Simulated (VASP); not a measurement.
TlF (strained database structure), PBE single-point calculation: the unnamed code's output and VASP's

```cif
data_structure
_symmetry_space_group_name_H-M 'P 1'
_symmetry_Int_Tables_number 1
_cell_length_a 3.9505
_cell_length_b 3.8981
_cell_length_c 3.9505
_cell_angle_alpha 60.438
_cell_angle_beta 59.125
_cell_angle_gamma 60.438
_cell_volume 43.00
loop_
_atom_site_label
_atom_site_type_symbol
_atom_site_fract_x
_atom_site_fract_y
_atom_site_fract_z
_atom_site_occupancy
Tl1 Tl 0.00000 0.00000 0.00000 1
F1 F 0.50000 0.50000 0.50000 1
```

The unnamed code printed

```
SCF 1 converged in 6 iterations: F = -12253.110160 eV  dr2 = 1.33e-9
  greatest PAW one-centre occupation: 0.969 electrons in one spin orbital (limit 2), on the Tl atom at site 0 (counted from 0), in its partial waves of l = 2
NSCF: frozen V_eff on 7 k-points
SCF converged after 6 iterations
Free energy (F): -12253.110160 eV
Harris-Foulkes:  -12253.110160 eV  (|F-HF|=3.64e-11)
Internal energy: -12253.110160 eV  (E = F + TS)
E sigma→0 (E₀):  -12253.110160 eV
Fermi energy:    6.623547 eV
--- Per-component energies (eV) ---
  E_band       = -46.106336
  E_kinetic    = 537.968692
  E_local      = -1521.544484  (includes V_loc(G=0)·N_el)
  E_nonlocal   = 391.436112
  E_hartree    = 562.887607
  E_xc         = -311.457116
  E_vxc        = -245.111067  (∫ρ·V_xc dr)
  E_paw        = -10361.985642  (= ΣΔE_a)
  E_vpaw       = -334.632049  (= ΣTr[D̂ρ^β])
  E_aug_tail   = 0.002067  (compensation charges beyond the density's cutoff)
  E_ewald      = -1550.417395
  E_smearing   = -0.000000  (= −TS)
  E_closure    = 0.000000  (closes the sum)
  Σ components = -12253.110160   (vs F -12253.110160, Δ=0.00e0)
--- Forces (eV/Å), atoms counted from 1 ---
  atom   1  Tl    -0.00000000     0.00000000    -0.00000000
  atom   2  F      0.00000000     0.00000000    -0.00000000
  max |Σ_I F_I| component: 2.47e-29 eV/Å
--- Stress (GPa, compression-positive) ---
        2.874953       0.000000       0.000000
        0.000000       1.695097       0.000000
        0.000000       0.000000       2.874953
  P = ⅓ Tr σ = 2.4817 GPa (24.817 kbar)
--- Band table (eV; the first three rows and the last of 59) ---
  k-point 0: bands = ["-15.4645", "-3.8917", "-3.8835", "-3.8835", "-3.7830", "-3.7475", "0.6965", "3.0198", "3.0198", "3.0884", "15.2559", "15.6061", "15.6061", "17.9056"]
  k-point 1: bands = ["-15.4540", "-3.8898", "-3.8769", "-3.8713", "-3.7904", "-3.7610", "0.6251", "3.0624", "3.0974", "3.3153", "13.6161", "14.8745", "15.1152", "17.2841"]
  k-point 2: bands = ["-15.4284", "-3.9030", "-3.8837", "-3.8676", "-3.7728", "-3.7669", "0.5283", "3.1666", "3.1784", "3.9999", "10.9682", "13.9310", "14.2136", "17.0001"]
  k-point 58: bands = ["-15.4005", "-3.9888", "-3.7624", "-3.6934", "-3.6934", "-3.6760", "1.9910", "2.7065", "2.7065", "3.0692", "9.4194", "12.8997", "12.8997", "14.7593"]
```

Datasets and cutoffs are each program's own. VASP's cell holds 20 valence electrons and the unnamed code's 20. The unnamed code's stress includes a Pulay correction; VASP's doesn't.

Q: What does VASP give for the same cell and level of theory?

A: gap between bands v and c 2.03 eV; least direct gap 2.03 eV; pressure 2.3 GPa.

From OUTCAR

```
k-points           NKPTS =     59   k-points in BZ     NKDIM =     59   number of bands    NBANDS=     17

   NELECT =      20.0000    total number of electrons

   dimension x,y,z NGX =    30 NGY =   30 NGZ =   30
   dimension x,y,z NGXF=    60 NGYF=   60 NGZF=   60

  energy-cutoff  :      520.00
  volume of cell :       43.00
      direct lattice vectors                 reciprocal lattice vectors
     0.000000000  2.829951326  2.756356604    -0.181398880  0.176681484  0.181398880
     2.756356604  0.000000000  2.756356604     0.181398880 -0.176681484  0.181398880
     2.756356604  2.829951326  0.000000000     0.181398880  0.176681484 -0.181398880

 k-points in reciprocal lattice and weights: KPOINTS created by Atomic Simulation Env
   0.00000000  0.00000000  0.00000000       0.002
   0.12500000  0.00000000  0.00000000       0.016
   0.25000000  0.00000000  0.00000000       0.016
   0.37500000  0.00000000  0.00000000       0.016
   0.50000000  0.00000000  0.00000000       0.008
   0.12500000  0.12500000  0.00000000       0.008
   0.25000000  0.12500000  0.00000000       0.031
   0.37500000  0.12500000 -0.00000000       0.031
   ...

 E-fermi :   2.9135

 k-point     1 :       0.0000    0.0000    0.0000
  band No.  band energies     occupation
      1     -18.6132      2.00000
      2      -7.0393      2.00000
      3      -7.0320      2.00000
      4      -7.0320      2.00000
      5      -6.9308      2.00000
      6      -6.8941      2.00000
      7      -2.4656      2.00000
      8      -0.1267      2.00000
      9      -0.1267      2.00000
     10      -0.0583      2.00000
     11      12.1003      0.00000
     12      12.4513      0.00000
     13      12.4513      0.00000
     14      14.7605      0.00000
     15      15.7538      0.00000
     16      15.7997      0.00000
     17      15.7997      0.00000

 k-point     2 :       0.1250    0.0000    0.0000
  band No.  band energies     occupation
      1     -18.6025      2.00000
      2      -7.0378      2.00000
      3      -7.0249      2.00000
      4      -7.0197      2.00000
      5      -6.9382      2.00000
      6      -6.9076      2.00000
      7      -2.5355      2.00000
      8      -0.0842      2.00000
      9      -0.0493      2.00000
     10       0.1671      2.00000
     11      10.4605      0.00000
     12      11.7199      0.00000
     13      11.9608      0.00000
     14      14.1397      0.00000
     15      16.2217      0.00000
     16      16.2394      0.00000
     17      17.1534      0.00000

 k-point     3 :       0.2500    0.0000    0.0000
  band No.  band energies     occupation
      1     -18.5768      2.00000
      2      -7.0512      2.00000
      3      -7.0315      2.00000
      4      -7.0154      2.00000
      5      -6.9207      2.00000
      6      -6.9141      2.00000
      7      -2.6302      2.00000
      8       0.0198      2.00000
      9       0.0320      2.00000
     10       0.8489      2.00000
     11       7.8120      0.00000
     12      10.7764      0.00000
     13      11.0590      0.00000
     14      13.8548      0.00000
     15      17.0131      0.00000
     16      17.0636      0.00000
     17      18.0785      0.00000

 k-point     4 :       0.3750    0.0000    0.0000
  band No.  band energies     occupation
      1     -18.5511      2.00000
      2      -7.0737      2.00000
      3      -7.0648      2.00000
      4      -7.0464      2.00000
      5      -6.8836      2.00000
      6      -6.8742      2.00000
      7      -2.6490      2.00000
      8       0.1125      2.00000
      9       0.1264      2.00000
     10       1.7693      2.00000
     11       5.6113      0.00000
     12      10.0420      0.00000
     13      10.3444      0.00000
     14      13.8827      0.00000
     15      17.5690      0.00000
     16      17.7608      0.00000
     17      17.7659      0.00000

 k-point     5 :       0.5000    0.0000    0.0000
  band No.  band energies     occupation
      1     -18.5407      2.00000
      2      -7.0856      2.00000
      3      -7.0803      2.00000
      4      -7.0632      2.00000
      5      -6.8666      2.00000
      6      -6.8526      2.00000
      7      -2.6387      2.00000
      8       0.1465      2.00000
      9       0.1715      2.00000
     10       2.4558      2.00000
     11       4.4811      0.00000
     12       9.7717      0.00000
     13      10.0798      0.00000
     14      13.9685      0.00000
     15      17.3806      0.00000
     16      17.7876      0.00000
     17      18.0431      0.00000

 ...

  Total        0.7249306      0.4064609      0.7249306      0.0000000     -0.0000000      0.0000000
  in kB       27.0101639     15.1443137     27.0101639      0.0000000     -0.0000000      0.0000000
  external PRESSURE =      23.0548805 kB  Pullay stress =       0.0000000 kB

 POSITION                                       TOTAL-FORCE (eV/Angst)
 -----------------------------------------------------------------------------------
      0.00000      0.00000      0.00000        -0.000000      0.000000      0.000000
      2.75636      2.82995      2.75636         0.000000      0.000000     -0.000000
 -----------------------------------------------------------------------------------
    total drift:                                0.000000      0.000000      0.000000

  FREE ENERGIE OF THE ION-ELECTRON SYSTEM (eV)
  ---------------------------------------------------
  free  energy   TOTEN  =        -7.4325560524 eV

  energy  without entropy=       -7.4325560524  energy(sigma->0) =       -7.43255605
```

Time and hardware: the PBE single point behind this (2 atoms in its input) needed 40 s of wall time on one MPI rank of Intel Xeon Platinum 8488C. Launch command: `mpirun -np 1 vasp_std`. The host was shared with other jobs, which can slow a run.
